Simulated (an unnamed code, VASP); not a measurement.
**Ir3S: VASP beside the unnamed code**

```
Ir S
1.0
     2.73676    0.00000    0.00000
    -1.36838    2.37010    0.00000
     0.00000    0.00000   19.84258
Ir S
3 1
Direct
  0.66667 0.33333 0.20159
  0.33333 0.66667 0.31101
  0.00000 0.00000 0.42044
  0.00000 0.00000 0.53285
```

Alike in both runs: functional PBE; k mesh 12 × 12 × 1; occupations gaussian, width 0.1 eV; no spin polarisation.

The unnamed code relaxed the structure, and its values are those at the end. VASP's run is a single point on that final structure, the one shown.

```csv
,VASP,unnamed code
version,VASP 6.6.1,unnamed code
potentials or method,"VASP PAW PBE potentials, release 64 (Ir, S)","scalar-relativistic, plane waves, PAW"
plane-wave cutoff (eV),520,420
valence electrons in the cell,33,57
```

|  | VASP | unnamed code | unnamed code less VASP |
| --- | --- | --- | --- |
| gap on the k mesh at the Fermi level (eV) | none | none | - |
| rms of the force components (eV/Å) | 0.196 | 0.196 | +0.0003 |

A gap of «none» marks a metal or a gap that the smearing closes. With one functional, cell and mesh, what is left measures potentials, basis and numerics. The two sets of potentials don't hold the same shells in valence.

The runs have no spin-orbit coupling, so splittings on Ir are missing.

Cost of the runs:

|  | VASP | unnamed code |
| --- | --- | --- |
| wall time | not given | 11 s |
| run on | 1 core | 1 thread |
| processor | AMD EPYC 7R13 (Zen 3) | AMD EPYC 9R45 (Zen 5) |
| launch command | `mpirun -np 1 vasp_std > vasp.out` | `dft run input.yaml --threads 1 --pin off --max-ram 3072MiB --backend cpu --events-out ev --progress --plain --runs-dir out` |

Each time is that of a single run on a shared host, so it is rough. The unnamed code's time covers its whole relaxation, of 5 steps. The unnamed code was a development build. These times show the scale of the cost.
